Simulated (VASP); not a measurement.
A run of VASP 6.6.1 is set up as follows.

INCAR

```
SYSTEM = NbRh
PREC     = Accurate       ! precision mode
ENCUT    = 520            ! plane-wave cutoff, eV
EDIFF    = 1E-8           ! SCF threshold, eV
ISMEAR   = -1             ! smearing method
SIGMA    = 0.05           ! smearing width, eV
LREAL    = .False.        ! projectors in reciprocal space
LASPH    = .True.         ! aspherical terms in the spheres
NELM     = 100            ! most SCF steps
ALGO     = Fast           ! electronic algorithm
ISIF     = 2              ! what is computed and relaxed
LWAVE    = .False.        ! write WAVECAR
LCHARG   = .False.        ! write CHGCAR
GGA      = PE             ! functional
LEFG     = .True.       
NBANDS   = 21             ! bands
```

KPOINTS

```
regular mesh
0
Gamma
  14 14 11
  0 0 0
```

File POSCAR:

```
NbRh
1.0
    2.8420000000     -0.0284200000      0.0000000000
   -0.0284200000      2.8420000000      0.0000000000
    0.0000000000      0.0000000000      3.8090000000
Nb Rh
1 1
Direct
    0.0000000000      0.0000000000      0.0000000000
    0.5000000000      0.5000000000      0.5000000000
```

Potentials or basis: VASP PAW PBE potentials, release 64 (Nb_sv, Rh_pv).

Run with:

```sh
$ cat potpaw_PBE.64/Nb_sv/POTCAR potpaw_PBE.64/Rh_pv/POTCAR > POTCAR
$ mpirun -np 1 vasp_std > vasp.out
```

(1) Predict the band gap on the k mesh.

(2) Predict the pressure.

Results:

(1) none (metal or under the smearing width).

(2) 7.4 GPa.

Time and hardware: the VASP run behind this (2 atoms in its input) needed 3.8 min of wall time on one MPI rank of Intel Xeon Platinum 8488C (Sapphire Rapids). The host was shared with other jobs.
